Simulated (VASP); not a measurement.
# The defect B_Mg in a supercell of MgB2C2 (Pnnm), part 2 of 3

Wanted: what the defect B_Mg costs in MgB2C2 (Pnnm) and how the lattice relaxes round it. The start is a computed cell from the Materials Project.

VASP 6.6.1, plane waves and PAW; the level of theory is named at each step.

So far. Step 6 (Reference B): The run ended after 5 ionic steps, 0.010 eV below its first step, once forces and stress met EDIFFG = -0.02. Step 6 (Reference B): Energy at zero smearing: -84.45414 eV.

## 7. The defect cell, spin collinear, charge 0

This step: PBEsol, spin-polarised, with small moments to start from; plane waves and PAW (Mg, B, C) (VASP 6.6.1).

System of this step: Mg11B25C24 (B_Mg). The cell holds 60 atoms: 11 Mg, 25 B and 24 C. Its edges and angles: a = 8.535 Å, b = 8.535 Å, c = 8.300 Å, α = 90.0°, β = 90.0°, γ = 65.5°. It derives from MgB2C2 (MgB2C2 (Pnnm)). Nearest the centre at fractional (0.500, 0.500, 0.667): B28 at 0.04 Å, C47 at 2.33 Å, C46 at 2.33 Å, C57 at 2.35 Å, C55 at 2.35 Å, C54 at 2.36 Å, C60 at 2.37 Å, B33 at 2.40 Å.

Atoms within 3.3 Å of the defect's centre start slightly displaced, with symmetry off, so that a distortion can develop. The atoms relax at the host's fixed cell.

File INCAR:

```
SYSTEM = Mg11B25C24
PREC = Normal
ENCUT = 400
EDIFF = 1E-05
NELM = 120
ISMEAR = 0
SIGMA = 0.05
LREAL = Auto
ALGO = Fast
GGA = PS
ISPIN = 2
MAGMOM = 0 0 0 0 0 0 0 0 0 0 0 0 0 0 0 0 0 0 0 0 0 0 0 0 0 0 0 0.6 0 0 0 0 0 0 0 0 0 0 0 0 0 0 0 0 0 0.6 0.6 0 0 0 0 0 0 0 0 0 0.6 0 0 0
LORBIT = 11
LWAVE = True
LCHARG = .TRUE.
KPAR = 4
IBRION = 2
NSW = 50
ISIF = 2
EDIFFG = -0.03
POTIM = 0.4
MAXMIX = 40
ISYM = 0
```

File POSCAR:

```
Mg11B25C24
1.0
    4.6186696203      7.1768882529      0.0000000000
   -4.6186696203      7.1768882529      0.0000000000
    0.0000000000      0.0000000000      8.3003684025
Mg B C
11 25 24
Direct
    0.0000000000      0.5000000000      0.1666666700
    0.5000000000      0.0000000000      0.1666666700
    0.0000000000      0.0000000000      0.0000000000
    0.4945876400      0.5028070200      0.0001493600
    0.0000000000      0.5000000000      0.5000000000
    0.5000000000      0.0000000000      0.5000000000
    0.0000000000      0.0000000000      0.3333333300
    0.4929524300      0.5072650600      0.3358043800
    0.0000000000      0.5000000000      0.8333333300
    0.5000000000      0.0000000000      0.8333333300
    0.0000000000      0.0000000000      0.6666666700
    0.3063555100      0.4232274900      0.1666666700
    0.8063555100      0.9232274900      0.1666666700
    0.1936444900      0.0767725100      0.1666666700
    0.6936444900      0.5767725100      0.1666666700
    0.4232274900      0.8063555100      0.0000000000
    0.9232274900      0.3063555100      0.0000000000
    0.0767725100      0.6936444900      0.0000000000
    0.5767725100      0.1936444900      0.0000000000
    0.3083246100      0.4186754900      0.5065852900
    0.8063555100      0.9232274900      0.5000000000
    0.1936444900      0.0767725100      0.5000000000
    0.6907989500      0.5780398000      0.4960562700
    0.4232274900      0.8063555100      0.3333333300
    0.9232274900      0.3063555100      0.3333333300
    0.0767725100      0.6936444900      0.3333333300
    0.5767725100      0.1936444900      0.3333333300
    0.4944756000      0.5011645700      0.6676368100
    0.3102843600      0.4248266300      0.8332830400
    0.8063555100      0.9232274900      0.8333333300
    0.1936444900      0.0767725100      0.8333333300
    0.6957966500      0.5761721100      0.8347167300
    0.4235147100      0.8045680100      0.6597935900
    0.9211939400      0.3050294000      0.6705707000
    0.0760091500      0.6947567800      0.6635959400
    0.5750900600      0.1952787300      0.6612980800
    0.0027484800      0.2176288900      0.1666666700
    0.5027484800      0.7176288900      0.1666666700
    0.4972515200      0.2823711100      0.1666666700
    0.9972515200      0.7823711100      0.1666666700
    0.2176288900      0.5027484800      0.0000000000
    0.7176288900      0.0027484800      0.0000000000
    0.2823711100      0.9972515200      0.0000000000
    0.7823711100      0.4972515200      0.0000000000
    0.0027484800      0.2176288900      0.5000000000
    0.4992474100      0.7232312200      0.5035771200
    0.4944724700      0.2806592200      0.5031554300
    0.9972515200      0.7823711100      0.5000000000
    0.2176288900      0.5027484800      0.3333333300
    0.7176288900      0.0027484800      0.3333333300
    0.2823711100      0.9972515200      0.3333333300
    0.7823711100      0.4972515200      0.3333333300
    0.0027484800      0.2176288900      0.8333333300
    0.4960320700      0.7264899000      0.8322577800
    0.4950366400      0.2835988400      0.8398986200
    0.9972515200      0.7823711100      0.8333333300
    0.2248965200      0.4993160300      0.6705228900
    0.7176288900      0.0027484800      0.6666666700
    0.2823711100      0.9972515200      0.6666666700
    0.7816683600      0.4898659700      0.6657994600
```

File KPOINTS:

```
Automatic mesh
0
Gamma
2 2 2
0 0 0
```

PAW data sets: Mg, B and C (PBE family, release 64).

On the command line:

```console
$ mpirun -np 4 vasp_std
```

Elapsed: 24 min, on 4 MPI ranks of Intel Xeon 6975P-C (Granite Rapids), shared host; peak memory 2.9 GiB.

The steps of the relaxation (22 of 50):

```tsv
step	energy less that of the first step (eV)	largest force (eV/Å)
1	0.0000	2.8835
3	-0.5491	0.7862
6	-0.6555	0.3221
8	-0.6797	0.5046
10	-0.7010	0.7219
13	-0.7894	1.6945
15	-0.8285	1.8171
17	-0.7922	1.2763
20	-1.0425	1.4864
22	-1.1323	1.0631
24	-1.3461	1.1127
27	-1.6070	1.3651
29	-1.6205	3.0642
31	-1.8988	1.1642
34	-2.1050	0.7907
36	-2.1887	0.5546
38	-2.2284	0.2998
41	-2.2614	0.1259
43	-2.2680	0.0858
45	-2.2713	0.0739
48	-2.2737	0.0717
50	-2.2758	0.0596
```

The atoms that moved most (Å):

```tsv
atom	dx	dy	dz	length
B28	0.187	-1.065	-0.003	1.082
Mg4	0.023	0.091	-0.111	0.145
C60	-0.027	0.142	0.007	0.144
Mg8	0.053	0.074	0.089	0.127
B20	-0.066	-0.017	-0.094	0.116
B36	0.072	-0.067	0.047	0.109
C55	-0.009	-0.059	-0.083	0.103
C57	-0.033	0.092	-0.030	0.102
```

The run used up its steps with a largest force of 0.06 eV/Å at its last finished step, so it is continued.

## 8. Going on with the relaxation, spin collinear, charge 0

The relaxation goes on from its last finished geometry.

INCAR: that of step 7 with these lines changed.

```diff
@@ -16,3 +16,3 @@
 KPAR = 4
-IBRION = 2
+IBRION = 1
 NSW = 50
@@ -20,3 +20,3 @@
 EDIFFG = -0.03
-POTIM = 0.4
+POTIM = 0.3
 MAXMIX = 40
```

File POSCAR:

```
Mg11B25C24
1.0
    4.6186696203      7.1768882529      0.0000000000
   -4.6186696203      7.1768882529      0.0000000000
    0.0000000000      0.0000000000      8.3003684025
Mg B C
11 25 24
Direct
    0.9986042762      0.4995279791      0.1667312380
    0.4977686867      0.0033638825      0.1669456397
    0.0029074181      0.0025837487      0.0001473744
    0.5033929451      0.5067130850      0.9868261746
    0.9912340677      0.5071523017      0.4992752207
    0.5030335827      0.9894716323      0.4991980257
    0.0025902921      0.0028487269      0.3336194768
    0.5037869911      0.5067208904      0.3465163101
    0.9908288405      0.5072951446      0.8343883228
    0.5030814047      0.9891689005      0.8348201456
    0.0030272056      0.0045961515      0.6669172053
    0.3086464807      0.4272178208      0.1668924458
    0.8065027186      0.9286136433      0.1672723300
    0.1939487146      0.0779222861      0.1666467464
    0.6933516339      0.5762907218      0.1666069122
    0.4266806485      0.8079877087      0.9997144500
    0.9237064807      0.3072894438      0.9997679893
    0.0755904107      0.6965924878      0.0007436552
    0.5759361764      0.1961109327      0.0002583993
    0.3000687561      0.4246270812      0.4952226819
    0.8089296352      0.9250951889      0.4997832445
    0.1946666767      0.0782641969      0.5001977130
    0.6937378207      0.5782661723      0.5032694622
    0.4268324106      0.8081200661      0.3337864932
    0.9236434043      0.3074840785      0.3335594205
    0.0756086399      0.6965767014      0.3331638086
    0.5761617829      0.1963799237      0.3333785276
    0.4404634365      0.4067166957      0.6673072928
    0.2997872648      0.4247705975      0.8387620804
    0.8087264286      0.9250649315      0.8347660211
    0.1946803590      0.0782054797      0.8330550577
    0.6935276808      0.5780889320      0.8300455560
    0.4258344477      0.8025109832      0.6666846496
    0.9243710305      0.3110461492      0.6666651089
    0.0805919815      0.6985910335      0.6671327858
    0.5782604783      0.1827573831      0.6669556537
    0.0034428593      0.2191981459      0.1666880340
    0.5050520154      0.7198167541      0.1667292765
    0.4958332506      0.2852061010      0.1667563694
    0.9952469592      0.7839628548      0.1669040928
    0.2183029870      0.5071321341      0.0012365076
    0.7197689198      0.0085981376      0.9996801309
    0.2822471575      0.9985241145      0.0001315793
    0.7817541125      0.4970166241      0.9995780272
    0.0037198198      0.2196528448      0.4999855118
    0.5079302901      0.7226876569      0.4998546828
    0.4901233551      0.2805660484      0.5042704402
    0.9975465871      0.7817851178      0.5008740319
    0.2183563641      0.5070459825      0.3326327843
    0.7199732195      0.0088274014      0.3347678574
    0.2822241741      0.9986757338      0.3330793976
    0.7818338287      0.4972205945      0.3338238946
    0.0037964931      0.2195846703      0.8334224476
    0.5076859950      0.7224130151      0.8333919964
    0.4898879175      0.2805004310      0.8298770118
    0.9975279914      0.7820295405      0.8331666059
    0.2277165719      0.5093158007      0.6669481805
    0.7222465707      0.0026538090      0.6672254562
    0.2830240625      0.9966688001      0.6666431224
    0.7886288593      0.5026293847      0.6666770916
```

KPOINTS is that of step 7.

On the command line:

```console
$ mpirun -np 4 vasp_std
```

The job ended after 3.4 min (4 MPI ranks; peak memory 2.9 GiB; 14 min of CPU time).

Relaxation path:

```tsv
step	energy less that of the first step (eV)	largest force (eV/Å)
1	0.0000	0.3543
2	-0.0077	0.2929
3	-0.0121	0.2384
4	-0.0192	0.1278
5	-0.0225	0.0605
6	-0.0242	0.0346
7	-0.0248	0.0284
```

The atoms that moved most (Å):

```tsv
atom	dx	dy	dz	length
B28	-0.017	0.052	-0.002	0.054
C57	0.005	-0.025	0.000	0.026
B29	0.011	-0.022	-0.004	0.025
B20	0.009	-0.021	0.003	0.023
C55	0.002	-0.021	-0.001	0.021
C47	0.001	-0.021	0.000	0.021
B36	-0.009	-0.012	0.001	0.015
Mg8	-0.010	-0.008	0.008	0.015
```

This step gave:

* electronic cycles: 44
* electrons: 193
* free energy (TOTEN): -431.0141 eV
* Fermi energy: 5.537 eV
* moment of the cell, from the last line of the log: 0.9999 μB

Spin moment in the PAW sphere by element, in μB:

```tsv
element	atoms	mean	spread (r.m.s.)	least	largest
Mg	11	0.002	0.002	0.000	0.005
B	25	0.017	0.057	0.001	0.293
C	24	0.002	0.003	-0.001	0.007
```

The atoms nearest the centre:

```tsv
atom	distance (Å)	spin moment in the PAW sphere (μB)
B28	1.05	0.293
C57	2.31	0.000
C47	2.35	0.006
C55	2.36	0.006
C54	2.38	0.007
C46	2.38	0.007
B33	2.39	0.002
B32	2.44	0.001
B23	2.44	0.001
C60	2.48	0.006
B36	2.51	0.001
B20	2.51	0.005
B29	2.52	0.005
Mg8	2.65	0.002
```

Spin density in the bc plane at fractional x = 0.500, through the centre, with atoms of Mg and B and C within 0.45 Å of it.

Values in e/Å³, 12 rows by 16 columns, each cell a mean:
```
0.00 0.00 0.01 0.01 0.00 0.00 0.00 0.00 0.00 0.00 0.00 0.00 0.00 0.01 0.00 0.00
0.00 0.00 0.01 0.01 0.00 0.01 0.00 0.00 0.00 0.00 0.00 0.01 0.00 0.00 0.00 0.00
0.00 0.00 0.00 0.00 0.00 0.00 0.03 0.06 0.03 0.01 0.00 0.01 0.00 0.00 0.00 0.00
0.00 0.00 0.00 0.00 0.00 0.01 0.14 0.25 0.10 0.02 0.00 0.00 0.00 0.00 0.00 0.00
0.00 0.00 0.00 0.00 0.00 0.00 0.09 0.16 0.07 0.02 0.00 0.00 0.00 0.00 0.00 0.00
0.00 0.00 0.01 0.01 0.00 0.01 0.01 0.02 0.02 0.00 0.00 0.01 0.00 0.00 0.00 0.00
0.00 0.00 0.01 0.01 0.00 0.01 0.00 0.00 0.00 0.00 0.00 0.00 0.00 0.00 0.00 0.00
0.00 0.00 0.01 0.01 0.00 0.00 0.00 0.00 0.00 0.00 0.00 0.00 0.00 0.00 0.00 0.00
0.00 0.00 0.00 0.01 0.00 0.00 0.00 0.00 0.00 0.00 0.00 0.00 0.00 0.00 0.00 0.00
0.00 0.00 0.00 0.00 0.00 0.00 0.00 0.00 0.00 0.00 0.00 0.00 0.00 0.00 0.00 0.00
0.00 0.00 0.00 0.00 0.00 0.00 0.00 0.00 0.00 0.00 0.00 0.00 0.00 0.00 0.00 0.00
0.00 0.00 0.01 0.01 0.00 0.00 0.00 0.00 0.00 0.00 0.00 0.00 0.00 0.00 0.00 0.00
```
Columns run along b (8.5 Å), rows up along c (8.3 Å). Atoms in or near the plane, at fractional coordinates: Mg at (0.00, 0.17), Mg at (0.51, 0.99), Mg at (0.99, 0.50), Mg at (0.51, 0.35), Mg at (0.99, 0.83), B at (0.41, 0.67), C at (0.72, 0.17), C at (0.29, 0.17), C at (0.72, 0.50), C at (0.28, 0.50), C at (0.72, 0.83), C at (0.28, 0.83).

Valence density in the bc plane at fractional x = 0.500, through the centre, with atoms of Mg and B and C within 0.45 Å of it. It is the smooth field of the valence electrons, not physical close to the nuclei.

Ten even steps from '_' (0.0 e/Å³) to '@' (1.8 e/Å³):
```
________....::----::..________________..::--==--::..______
________..::--====--::..____________..::--++++==::..______
________..::==##%%**--..____________..--**@@%%++::..______
________..::++@@@@%%++::..________..::++%%@@@@**::..______
________..::**@@%%%%++::..________..::++%%%%@@**::..______
________..::++@@@@##++::..__________..--##@@@@++::..______
________..::==****++==--::..__________::==****==::..______
________..::--======----::::..________..::====--::..______
______....::::------------::..__________..::--::....______
________..::--------------::..__________..----::....______
________..::==++++==----::....________..::==++--::..______
________..::++##%%**==::....________..::++####==::..______
________..::**@@@@%%++::..__________..==%%@@@@++::..______
________..::**@@%%%%++::..________..::++%%%%@@**::..______
________..::++@@@@%%==::..________..::==%%@@@@**::..______
________..::==**##++::..____________..--++####++::..______
________....--====::..______________....--==++==::..______
________....::--::....________________..::------::..______
________....::--::....________________....::--::::..______
________..::--====::....______________..::--==--::..______
________..::--++**==--..____________..::==****==::..______
________..::==%%@@%%++::..________..::==##@@%%++::..______
________..::++%%%%%%**--..________..::**%%%%@@++::..______
________..::==%%@@%%**--..________..::++%%@@@@++::..______
________..::==##@@##==::..________..::--**@@%%==::..______
________..::--++++--::..____________..::--++++==::..______
________....------::..________________..::--==--::..______
________....::::::....________________....::--::::..______
```
Columns run along b (8.5 Å), rows up along c (8.3 Å). Atoms in or near the plane, at fractional coordinates: Mg at (0.00, 0.17), Mg at (0.51, 0.99), Mg at (0.99, 0.50), Mg at (0.51, 0.35), Mg at (0.99, 0.83), B at (0.41, 0.67), C at (0.72, 0.17), C at (0.29, 0.17), C at (0.72, 0.50), C at (0.28, 0.50), C at (0.72, 0.83), C at (0.28, 0.83).

The run ended after 7 ionic steps, 0.025 eV below its first step, once the forces on the free atoms met EDIFFG = -0.03.

B left its start by 1.05 Å, and its nearest neighbours now lie at 1.68, 1.70 and 1.70 Å.

## 9. Partial density of one level

Band 97 lies 0.74 eV above the host's valence-band top and is filled at this k-point in one spin channel (the density written holds both); by the alignment of the summary it is the level farthest from both edges.

File INCAR:

```
SYSTEM = Mg11B25C24
PREC = Normal
ENCUT = 400
EDIFF = 1E-05
NELM = 120
ISMEAR = 0
SIGMA = 0.05
LREAL = Auto
ALGO = Fast
GGA = PS
ISPIN = 2
MAGMOM = 0 0 0 0 0 0 0 0 0 0 0 0 0 0 0 0 0 0 0 0 0 0 0 0 0 0 0 0.6 0 0 0 0 0 0 0 0 0 0 0 0 0 0 0 0 0 0.6 0.6 0 0 0 0 0 0 0 0 0 0.6 0 0 0
LWAVE = .FALSE.
LCHARG = .FALSE.
ISYM = 0
ISTART = 1
LPARD = .TRUE.
IBAND = 97
KPUSE = 1
LSEPB = .FALSE.
LSEPK = .FALSE.
NBANDS = 128
```

File POSCAR:

```
Mg11B25C24
1.0
    4.6186696203      7.1768882529      0.0000000000
   -4.6186696203      7.1768882529      0.0000000000
    0.0000000000      0.0000000000      8.3003684025
Mg B C
11 25 24
Direct
    0.9985372519      0.4997319210      0.1668271534
    0.4982157520      0.0021201490      0.1668415490
    0.0034971711      0.0026263253      0.0003101081
    0.5020388736      0.5072378206      0.9861774115
    0.9916048909      0.5065447275      0.4989691625
    0.5028900463      0.9894415928      0.4995054793
    0.0034064960      0.0027294412      0.3333702531
    0.5021096901      0.5073026366      0.3474295838
    0.9913446174      0.5067345834      0.8346806653
    0.5029499029      0.9893012551      0.8341730889
    0.0031961107      0.0052692689      0.6668283673
    0.3084065630      0.4271336716      0.1670094182
    0.8070245986      0.9285700079      0.1669884182
    0.1938295828      0.0783394927      0.1667413232
    0.6930818874      0.5764279773      0.1667034139
    0.4264421117      0.8083385343      0.9996243313
    0.9233994867      0.3076273490      0.9999002480
    0.0766187721      0.6962308253      0.0007373416
    0.5761944786      0.1960579076      0.0004860692
    0.2995436084      0.4221916800      0.4956312014
    0.8093933706      0.9254587920      0.4998307525
    0.1946000005      0.0783442786      0.5003357697
    0.6937254398      0.5785914175      0.5032067644
    0.4265098745      0.8084015340      0.3338436737
    0.9234370283      0.3076683518      0.3335367174
    0.0766323256      0.6962966178      0.3332331021
    0.5762664900      0.1961270851      0.3335372392
    0.4422250682      0.4121549849      0.6670405638
    0.2994267206      0.4220442655      0.8383341783
    0.8093600608      0.9254374543      0.8341414854
    0.1945789453      0.0783236170      0.8331449162
    0.6935891089      0.5784881075      0.8301780716
    0.4257378010      0.8026041835      0.6667141944
    0.9242277901      0.3112349924      0.6667240479
    0.0810453589      0.6982844162      0.6669853773
    0.5764635919      0.1828271594      0.6670250082
    0.0033184189      0.2195168229      0.1667246695
    0.5048802812      0.7200172359      0.1667301957
    0.4959495508      0.2852996821      0.1670090367
    0.9961321125      0.7842257310      0.1669717225
    0.2182453760      0.5065715034      0.0011271483
    0.7199771590      0.0086492474      0.9994185336
    0.2820505685      0.9987954875      0.0003497211
    0.7815534893      0.4973175176      0.9995464110
    0.0037775156      0.2198909547      0.4999683340
    0.5079402836      0.7229897838      0.4998627987
    0.4887835810      0.2789675353      0.5043015271
    0.9985172918      0.7823937488      0.5008254904
    0.2183059866      0.5066575274      0.3328535714
    0.7200093038      0.0086960344      0.3345629590
    0.2820798675      0.9988426622      0.3331298838
    0.7816709736      0.4973988660      0.3338638793
    0.0037544450      0.2198700685      0.8334889556
    0.5078180610      0.7229012967      0.8335768843
    0.4886435523      0.2788161445      0.8297396761
    0.9984751772      0.7823400226      0.8331424046
    0.2264745187      0.5070491048      0.6669967466
    0.7229774081      0.0028990761      0.6669809791
    0.2826448018      0.9963410783      0.6667438812
    0.7888509790      0.5030532234      0.6667062910
```

KPOINTS is that of step 8.

The WAVECAR or CHGCAR of an earlier step is read.

On the command line:

```console
$ mpirun -np 4 vasp_std
```

Wall time 3 s (4 MPI ranks); 10 s of CPU time.

Partial charge density in the bc plane at fractional x = 0.500, through the centre, with atoms of Mg and B and C within 0.45 Å of it. It is the smooth field of the valence electrons, not physical close to the nuclei.

Ten steps, logarithmic in the rise over the least value, from '0' (0.00 Å⁻³) to '9' (0.24 Å⁻³):
```
00124542122210000111002443100
00124442123210000122113443200
00234443144310000134314443210
00234455455300000135545543210
00223455565102210135645543210
00123331353134432024531322100
00112210231367653102310111000
00011100222589864200100000000
00001001223699875300010000000
00000000223699875300000000000
00011100221578764201110000000
00112210232256643112320111000
00123343464023331025533332110
00233455565201110135645543210
00234454355310000135525543210
00134443133310000133203443210
00124442123210000122103443100
00124553112210000111002443100
00123553111110000011002442100
00123442100000000000002332100
00012232100000000000001221000
00001112110000000001112210000
00000001210000000002212210000
00000011210000000001212210000
00001122100000000001011210000
00012332100000000000001221000
00123443001100000000002332100
00124553111110000011012442100
```
Columns run along b (8.5 Å), rows up along c (8.3 Å). Atoms in or near the plane, at fractional coordinates: Mg at (0.00, 0.17), Mg at (0.51, 0.99), Mg at (0.99, 0.50), Mg at (0.51, 0.35), Mg at (0.99, 0.83), B at (0.41, 0.67), C at (0.72, 0.17), C at (0.29, 0.17), C at (0.72, 0.50), C at (0.28, 0.50), C at (0.72, 0.83), C at (0.28, 0.83).

(Part 2 of 3 ends here.)

[Lines on the potential files, build, host, timing and source positions are cut from VASP's logs without a mark.]

[Logs are printed without paths, hosts, clocks, repeated set-up lines and the standing remarks that a program may print on its own settings, such as how far it seeks lower states.]

[Hosts, paths, dates, database ids (printed as entryN), source tags and the programs' standing remarks are cut or masked in the printed files.]

[Runs that stopped without an error message from VASP are left out.]

[In band tables of VASP the shares of atoms and orbitals are scaled to a sum of 1 inside the atoms' spheres.]
